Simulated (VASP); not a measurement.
# Si (P6/mmm) in VASP: settings compared

One crystal, Si, is run at these levels: PBE, PBEsol; tasks: phonons, elastic constants, phonon dispersion, Wannier functions by SCDM.

Everything below comes from runs of VASP 6.6.1. Logs are shortened: lines on timing, memory, paths and dates and some standing lists are left out, and cuts for length are marked.

## (1) The crystal as given

The structure is hexagonal, space group P6/mmm (No. 191). Conventional cell: a = 2.621 Å, b = 2.621 Å, c = 2.466 Å, α = 90.00°, β = 90.00°, γ = 120.00°. Si (site symmetry 6/mmm) has 8 Si at 2.47 to 2.62 Å as nearest neighbours.

This isn't the form of Si at room conditions, which is diamond.

## (2) Phonons, PBE

Contents of POSCAR:

```
Si
1.0
    2.6205428149      0.0000000000      0.0000000000
   -1.3102714075      2.2694566494      0.0000000000
    0.0000000000      0.0000000000      2.4663543900
Si
1
Direct
    0.0000000000      0.0000000000      0.0000000000
```

Contents of INCAR.step1:

```
SYSTEM = Si
ALGO = Normal ; EDIFF = 1E-8
EDIFFG = -0.002 ; ENCUT = 600
GGA = PE ; IBRION = 2
ISIF = 3 ; ISMEAR = 0
LASPH = .TRUE. ; LCHARG = .FALSE.
LREAL = .FALSE. ; LWAVE = .FALSE.
NELM = 80 ; NSW = 40
PREC = Accurate ; SIGMA = 0.02
```

Contents of INCAR.step2:

```
SYSTEM = Si
ALGO = Normal ; EDIFF = 1E-8
ENCUT = 600 ; GGA = PE
IBRION = 8 ; ISIF = 2
ISMEAR = 0 ; LASPH = .TRUE.
LCHARG = .FALSE. ; LREAL = .FALSE.
LWAVE = .FALSE. ; NELM = 80
NSW = 1 ; PREC = Accurate
SIGMA = 0.02
```

Contents of KPOINTS:

```
k-points
0
G
  9 9 8
  0 0 0
```

Potentials or basis: VASP PAW PBE potentials, release 64 (Si).

On the command line:

```bash
$ cat potpaw_PBE.64/Si/POTCAR > POTCAR
$ cp INCAR.step1 INCAR
$ mpirun -np 1 vasp_std > vasp.out
$ cp CONTCAR POSCAR
$ cp INCAR.step2 INCAR
$ mpirun -np 1 vasp_std > vasp.out
```

OUTCAR:

```text
SYSTEM = Si
   EDIFF = 1E-8
   ENCUT = 600
   GGA = PE
   IBRION = 8
   ISIF = 2
   ISMEAR = 0
   LASPH = .TRUE.
   LREAL = .FALSE.
   NELM = 80
   NSW = 1
   PREC = Accurate

 ion  position               nearest neighbor table
   1  0.000  0.000  0.000-

  LATTYP: Found a hexagonal cell.
 ALAT       =     2.6320161656
 C/A-ratio  =     0.9492781410

  Lattice vectors:

 A1 = (   2.6320161656,  -0.0000000000,   0.0000000000)
 A2 = (  -1.3160080828,   2.2793928625,   0.0000000000)
 A3 = (   0.0000000000,   0.0000000000,   2.4985154128)

Analysis of symmetry for initial positions (statically):
=====================================================================
 Subroutine PRICEL returns:
 Original cell was already a primitive cell.

 Routine SETGRP: Setting up the symmetry group for a
 hexagonal supercell.

 Subroutine GETGRP returns: Found 24 space group operations
 (whereof 24 operations were pure point group operations)
 out of a pool of 24 trial point group operations.

The static configuration has the point symmetry D_6h.

Analysis of symmetry for dynamics (positions and initial velocities):
=====================================================================
 Subroutine PRICEL returns:
 Original cell was already a primitive cell.

 Routine SETGRP: Setting up the symmetry group for a
 hexagonal supercell.

 Subroutine GETGRP returns: Found 24 space group operations
 (whereof 24 operations were pure point group operations)
 out of a pool of 24 trial point group operations.

The dynamic configuration has the point symmetry D_6h.

 Subroutine INISYM returns: Found 24 space group operations
 (whereof 24 operations are pure point group operations),
 and found     1 'primitive' translations

----------------------------------------------------------------------------------------

                                     Primitive cell

  volume of cell :      14.9896

  direct lattice vectors                    reciprocal lattice vectors
     2.632016166 -0.000000000  0.000000000     0.379936876  0.219356658  0.000000000
    -1.316008083  2.279392863  0.000000000     0.000000000  0.438713315  0.000000000
     0.000000000  0.000000000  2.498515413     0.000000000  0.000000000  0.400237675

  length of vectors
     2.632016166  2.632016166  2.498515413     0.438713315  0.438713315  0.400237675

  position of ions in fractional coordinates (direct lattice)
     0.000000000  0.000000000  0.000000000

  ion indices of the primitive-cell ions
   primitive index   ion index
                 1           1

----------------------------------------------------------------------------------------

 KPOINTS: k-points

Automatic generation of k-mesh.
 Grid dimensions read from file:
 generate k-points for:    9    9    8

 Generating k-lattice:

  Cartesian coordinates                     Fractional coordinates (reciprocal lattice)
     0.042215208  0.024372962  0.000000000     0.111111111 -0.000000000  0.000000000
     0.000000000  0.048745924  0.000000000     0.000000000  0.111111111  0.000000000
     0.000000000  0.000000000  0.050029709     0.000000000  0.000000000  0.125000000

  Length of vectors
     0.048745924  0.048745924  0.050029709

  Shift w.r.t. Gamma in fractional coordinates (k-lattice)
     0.000000000  0.000000000  0.000000000

 Subroutine IBZKPT returns following result:
[... 61 lines left out ...]
   NUPDOWN=      -1.0000    fix difference up-down
   EMIN   =  10.00;   EMAX   =-10.00  energy-range for DOS
   EFERMI =   0.00;   METHOD = LEGACY
   ISMEAR =     0;   SIGMA  =   0.02  broadening in eV -4-tet -1-fermi 0-gaus
   EFERMI_NEDOS =   21; number of points for ismear=-14 and -15
   IALGO  =     38    algorithm
   IMIX   =      4    mixing-type and parameters
     AMIX     =   0.40;   BMIX     =  1.00
     AMIX_MAG =   1.60;   BMIX_MAG =  1.00
  volume/ion in A,a.u.               =      14.99       101.15
  Fermi-wavevector in a.u.,A,eV,Ry     =   1.053978  1.991730 15.114301  1.110870
  Thomas-Fermi vector in A             =   2.189121
   LORBIT       =      0    0 simple, 1 ext, 2 COOP (PROOUT), +10 PAW based schemes
   GGA     = PE    functional components
   LHFCALC =     F    Hartree Fock is set to
   AEXX    =    0.0000 exact exchange contribution
   IVDW    =     0    specifies the selected vdW correction
   LEPSILON=     F    determine dielectric tensor
   LRPA    =     F    only Hartree local field effects (RPA)
 non-spin polarized calculation
 Gauss-broadening in eV      SIGMA  =   0.02
  energy-cutoff  :      600.00
  volume of cell :       14.99
 maximum number of plane-waves:       513
 NGX is ok and might be reduce to    24
   NGX = 11   NGY = 11   NGZ =  9

--------------------------------------- Ionic step        1  -------------------------------------------

 number of electron       4.0000000 magnetization

 Free energy of the ion-electron system (eV)
  ---------------------------------------------------
  ext. energy  EPLUGINS =         0.00000000
  ---------------------------------------------------
  free energy    TOTEN  =        -5.09095310 eV

  energy without entropy =       -5.09087280  energy(sigma->0) =       -5.09091295

 E-fermi :   9.4259     XC(G=0): -10.9831

 val. band max:        9.4063530499   @ k =   0.3333   0.2222   0.5000
 cond. band min:       9.5816439628   @ k =   0.2222   0.1111   0.2500
 fundamental gap:      0.1752909129
 Fermi energy:         9.4259115405

 k-point     1 :       0.0000    0.0000    0.0000
  band No.  band energies     occupation
      1      -4.5396      2.00000
      2      16.8022      0.00000
      3      17.0033      0.00000
      4      19.7141      0.00000
      5      19.7141      0.00000
      6      21.7035      0.00000
[... 199 lines left out ...]
 k-point    24 :       0.3333    0.3333    0.1250
  band No.  band energies     occupation
      1       4.1224      2.00000
      2       5.2786      2.00000
      3       5.2786      2.00000
      4      19.5372      0.00000
      5      22.7284      0.00000
      6      22.7284      0.00000

 [... further k-points ...]
[... 5 lines left out ...]
  --------------------------------------------------------------------------------------
  -------------------------------------------------------------------------------------
  Total       -0.0008569     -0.0008569     -0.0018665      0.0000000     -0.0000000      0.0000000
  in kB       -0.0915930     -0.0915930     -0.1995025      0.0000000     -0.0000000      0.0000000
  external PRESSURE =      -0.1275629 kB  Pullay stress =       0.0000000 kB

 VOLUME and BASIS-vectors are now :
 -----------------------------------------------------------------------------
  energy-cutoff  :      600.00
  volume of cell :       14.99
      direct lattice vectors                 reciprocal lattice vectors
     2.632016166 -0.000000000  0.000000000     0.379936876  0.219356658  0.000000000
    -1.316008083  2.279392863  0.000000000     0.000000000  0.438713315  0.000000000
     0.000000000  0.000000000  2.498515413     0.000000000  0.000000000  0.400237675

 POSITION                                       TOTAL-FORCE (eV/Angst)
 -----------------------------------------------------------------------------------
      0.00000      0.00000      0.00000         0.000000      0.000000      0.000000
 -----------------------------------------------------------------------------------
    total drift:                               -0.000000      0.000000      0.000000

  FREE ENERGIE OF THE ION-ELECTRON SYSTEM (eV)
  ---------------------------------------------------
  free  energy   TOTEN  =        -5.0909531003 eV

  energy  without entropy=       -5.0908727977  energy(sigma->0) =       -5.09091295

[... ionic steps 2 to 3 ...]

--------------------------------------- Ionic step        4  -------------------------------------------

------------------------ aborting loop because EDIFF is reached ----------------------------------------

[... ionic steps 5 to 5 ...]

--------------------------------------- Ionic step        6  -------------------------------------------

 Free energy of the ion-electron system (eV)
  ---------------------------------------------------
  ---------------------------------------------------
  free energy    TOTEN  =        -0.00991593 eV

  energy without entropy =       -0.00991593

------------------------ aborting loop because EDIFF is reached ----------------------------------------

 INTERNAL STRAIN TENSOR  FOR ION    1  DIRECTION 3   (eV/Angst):
 -----------------------------------------------------------------------------
     0.01382 -0.00000  0.00000
    -0.00000  0.01382  0.00000
     0.00000  0.00000 -0.02743

 INTERNAL STRAIN TENSOR FOR ION    1 for displacements in x,y,z  (eV/Angst):
          X           Y           Z          XY          YZ          ZX
  --------------------------------------------------------------------------------
  x     0.00000     0.00000     0.00000     0.00000     0.00000     0.00000
  y     0.00000     0.00000     0.00000     0.00000     0.00000     0.00000
  z     0.00000     0.00000     0.00000     0.00000     0.00000     0.00000

 SECOND DERIVATIVES (NOT SYMMETRIZED)
 ------------------------------------
               1X          1Y          1Z
  1X    -0.000086    0.000000    0.000000
  1Y     0.000000   -0.000086    0.000000
  1Z     0.000000   -0.000000   -0.002296

 Eigenvectors and eigenvalues of the dynamical matrix
 ----------------------------------------------------

   1 f  =    0.141338 THz     0.888050 2PiTHz    4.714516 cm-1     0.584525 meV
             X         Y         Z           dx          dy          dz
      0.000000  0.000000  0.000000     0.000000    0.000000    1.000000

   2 f  =    0.027420 THz     0.172285 2PiTHz    0.914633 cm-1     0.113400 meV
             X         Y         Z           dx          dy          dz
      0.000000  0.000000  0.000000     0.762071   -0.647493    0.000000

   3 f  =    0.027420 THz     0.172285 2PiTHz    0.914633 cm-1     0.113400 meV
             X         Y         Z           dx          dy          dz
      0.000000  0.000000  0.000000    -0.647493   -0.762071    0.000000

--------------------------------------------------------------------------------------------------------

 ELASTIC MODULI CONTR FROM IONIC RELAXATION (kBar)
 Direction    XX          YY          ZZ          XY          YZ          ZX
 --------------------------------------------------------------------------------
 XX           0.0000      0.0000      0.0000      0.0000      0.0000      0.0000
 YY           0.0000      0.0000      0.0000      0.0000      0.0000      0.0000
 ZZ           0.0000      0.0000      0.0000      0.0000      0.0000      0.0000
 XY           0.0000      0.0000      0.0000      0.0000      0.0000      0.0000
 YZ           0.0000      0.0000      0.0000      0.0000      0.0000      0.0000
 ZX           0.0000      0.0000      0.0000      0.0000      0.0000      0.0000
 --------------------------------------------------------------------------------
```

Run time: 21 s. Hardware: 1 thread of Intel Xeon Platinum 8559C (Emerald Rapids), shared host; peak memory 0.15 GiB.

Results:

```
Relaxed volume                         : 14.99 Å³/atom
Relaxed cell                           : a = 2.632 Å, b = 2.632 Å, c = 2.499 Å, α = 90.00°, β = 90.00°, γ = 120.00°
Space group after relaxing (to 0.05 Å) : P6/mmm (No. 191)
```

The path:
```
step  energy change (eV)  largest force (eV/Å)  pressure (GPa)  volume (Å³)
   1              0.0000                0.0000            2.70        14.67
   2             -0.0008                0.0000           -1.58        15.20
   3             -0.0037                0.0000            0.34        14.94
   4             -0.0038                0.0000           -0.23        15.02
   5             -0.0038                0.0000           -0.01        14.99
   6             -0.0038                0.0000           -0.01        14.99
```

Final structure:
```
Si
1.0
     2.63202    0.00000    0.00000
    -1.31601    2.27939    0.00000
     0.00000    0.00000    2.49852
Si
1
Cartesian
  1.3160 2.2794 0.0000
```

## (3) Elastic constants, PBE

POSCAR is that of step 2.

Contents of INCAR.step1:

```
SYSTEM = Si
  PREC = Accurate
  ENCUT = 600
  EDIFF = 1E-8
  ISMEAR = 0
  SIGMA = 0.02
  LREAL = .False.
  LASPH = .True.
  NELM = 100
  ALGO = Normal
  ISIF = 3
  LWAVE = .False.
  LCHARG = .False.
  GGA = PE
  IBRION = 2
  NSW = 40
  EDIFFG = -0.002
```

Contents of INCAR.step2:

```
SYSTEM = Si
  PREC = Accurate
  ENCUT = 600
  EDIFF = 1E-8
  ISMEAR = 0
  SIGMA = 0.02
  LREAL = .False.
  LASPH = .True.
  NELM = 100
  ALGO = Normal
  ISIF = 3
  LWAVE = .False.
  LCHARG = .False.
  GGA = PE
  IBRION = 6
  NFREE = 2
  POTIM = 0.015
  NSW = 1
```

Contents of KPOINTS:

```
regular mesh
0
Gamma
  9 9 8
  0 0 0
```

Potentials or basis: VASP PAW PBE potentials, release 64 (Si).

On the command line:

```bash
$ cat potpaw_PBE.64/Si/POTCAR > POTCAR
$ cp INCAR.step1 INCAR
$ mpirun -np 1 vasp_std > vasp.out
$ cp CONTCAR POSCAR
$ cp INCAR.step2 INCAR
$ mpirun -np 1 vasp_std > vasp.out
```

OUTCAR:

```text
SYSTEM = Si
   PREC = Accurate
   ENCUT = 600
   EDIFF = 1E-8
   ISMEAR = 0
   LREAL = .False.
   LASPH = .True.
   NELM = 100
   ISIF = 3
   GGA = PE
   IBRION = 6
   NFREE = 2
   POTIM = 0.015
   NSW = 1

 ion  position               nearest neighbor table
   1  0.000  0.000  0.000-

  LATTYP: Found a hexagonal cell.
[... 653 lines left out ...]
      0.000000  0.000000  0.000000     0.000000    0.000000    1.000000

   2 f/i=    0.000000 THz     0.000000 2PiTHz    0.000000 cm-1     0.000000 meV
             X         Y         Z           dx          dy          dz
      0.000000  0.000000  0.000000     0.647495    0.762069    0.000000

   3 f/i=    0.000000 THz     0.000000 2PiTHz    0.000000 cm-1     0.000000 meV
             X         Y         Z           dx          dy          dz
      0.000000  0.000000  0.000000    -0.762069    0.647495    0.000000

--------------------------------------------------------------------------------------------------------

 ELASTIC MODULI CONTR FROM IONIC RELAXATION (kBar)
 Direction    XX          YY          ZZ          XY          YZ          ZX
 --------------------------------------------------------------------------------
 XX           0.0000      0.0000      0.0000      0.0000      0.0000      0.0000
 YY           0.0000      0.0000      0.0000      0.0000      0.0000      0.0000
 ZZ           0.0000      0.0000      0.0000      0.0000      0.0000      0.0000
 XY           0.0000      0.0000      0.0000      0.0000      0.0000      0.0000
 YZ           0.0000      0.0000      0.0000      0.0000      0.0000      0.0000
 ZX           0.0000      0.0000      0.0000      0.0000      0.0000      0.0000
 --------------------------------------------------------------------------------

 TOTAL ELASTIC MODULI (kBar)
 Direction    XX          YY          ZZ          XY          YZ          ZX
 --------------------------------------------------------------------------------
 XX        2301.4393    955.1191    208.9867     -0.0000      0.0000      0.0000
 YY         955.1191   2301.4393    208.9867     -0.0000      0.0000      0.0000
 ZZ         208.9867    208.9867   2589.9284     -0.0000     -0.0000     -0.0000
 XY          -0.0000     -0.0000     -0.0000    673.1601      0.0000     -0.0000
 YZ           0.0000      0.0000     -0.0000      0.0000   1478.4782     -0.0000
 ZX           0.0000      0.0000     -0.0000     -0.0000     -0.0000   1478.4782
 --------------------------------------------------------------------------------
```

OUTCAR.step1:

```text
SYSTEM = Si
   PREC = Accurate
   ENCUT = 600
   EDIFF = 1E-8
   ISMEAR = 0
   LREAL = .False.
   LASPH = .True.
   NELM = 100
[... 610 lines left out ...]
  -------------------------------------------------------------------------------------
  Total       -0.0009071     -0.0009071     -0.0019439      0.0000000     -0.0000000      0.0000000
  in kB       -0.0969600     -0.0969600     -0.2077713      0.0000000     -0.0000000      0.0000000
  external PRESSURE =      -0.1338971 kB  Pullay stress =       0.0000000 kB
[... 16 lines left out ...]
  FREE ENERGIE OF THE ION-ELECTRON SYSTEM (eV)
  ---------------------------------------------------
  free  energy   TOTEN  =        -5.0909372283 eV

  energy  without entropy=       -5.0908569257  energy(sigma->0) =       -5.09089708

 reached required accuracy - stopping structural energy minimisation
```

OSZICAR.step1:

```text
N       E                     dE             d eps       ncg     rms          rms(c)
DAV:   1    -0.118188183409E+01   -0.11819E+01   -0.19729E+03   744   0.571E+02
DAV:   2    -0.501921090478E+01   -0.38373E+01   -0.36409E+01   984   0.443E+01
DAV:   3    -0.509357746692E+01   -0.74367E-01   -0.40767E-01   912   0.472E+00
DAV:   4    -0.509386864311E+01   -0.29118E-03   -0.29118E-03  1020   0.283E-01
[... 46 lines left out ...]
       N       E                     dE             d eps       ncg     rms          rms(c)
DAV:   1    -0.509093726812E+01   -0.96996E-08   -0.10452E-06   816   0.583E-03    0.730E-04
DAV:   2    -0.509093724852E+01    0.19593E-07   -0.26451E-08   726   0.128E-03    0.476E-04
DAV:   3    -0.509093723092E+01    0.17602E-07   -0.13626E-08   444   0.646E-04    0.474E-05
DAV:   4    -0.509093722835E+01    0.25753E-08   -0.71798E-10   372   0.236E-04
   6 F= -.50909372E+01 E0= -.50908971E+01  d E =-.103452E-03
```

Wall time 50 s (1 thread of Intel Xeon Platinum 8559C (Emerald Rapids), shared host); peak memory 0.17 GiB.

Results:

| Property | Result |
| --- | --- |
| Relaxed volume | 14.99 Å³/atom |
| Relaxed cell | a = 2.632 Å, b = 2.632 Å, c = 2.499 Å, α = 90.00°, β = 90.00°, γ = 120.00° |
| Space group after relaxing (to 0.05 Å) | P6/mmm (No. 191) |
| Voigt bulk modulus | 110 GPa |

The path:
```tsv
step	energy change (eV)	largest force (eV/Å)	pressure (GPa)	volume (Å³)
1	0.0000	0.0000	2.70	14.67
2	-0.0008	0.0000	-1.58	15.20
3	-0.0037	0.0000	0.34	14.94
4	-0.0038	0.0000	-0.23	15.02
5	-0.0038	0.0000	-0.01	14.99
6	-0.0038	0.0000	-0.01	14.99
```

Final structure:
```xyz
1
Lattice="2.6320 0.0000 0.0000 -1.3160 2.2794 0.0000 0.0000 0.0000 2.4985" Properties=species:S:1:pos:R:3 pbc="T T T"
Si    1.3160    2.2794    0.0000
```

Elastic tensor in Voigt notation (GPa, in the Cartesian axes of the cell as first typed):
```
230  96  21   0   0   0
 96 230  21   0   0   0
 21  21 259   0   0   0
  0   0   0 148   0   0
  0   0   0   0 148   0
  0   0   0   0   0  67
```

Clamped-ion elastic tensor (GPa):
```
230  96  21   0   0   0
 96 230  21   0   0   0
 21  21 259   0   0   0
  0   0   0 148   0   0
  0   0   0   0 148   0
  0   0   0   0   0  67
```

[end of part 1 of 3]
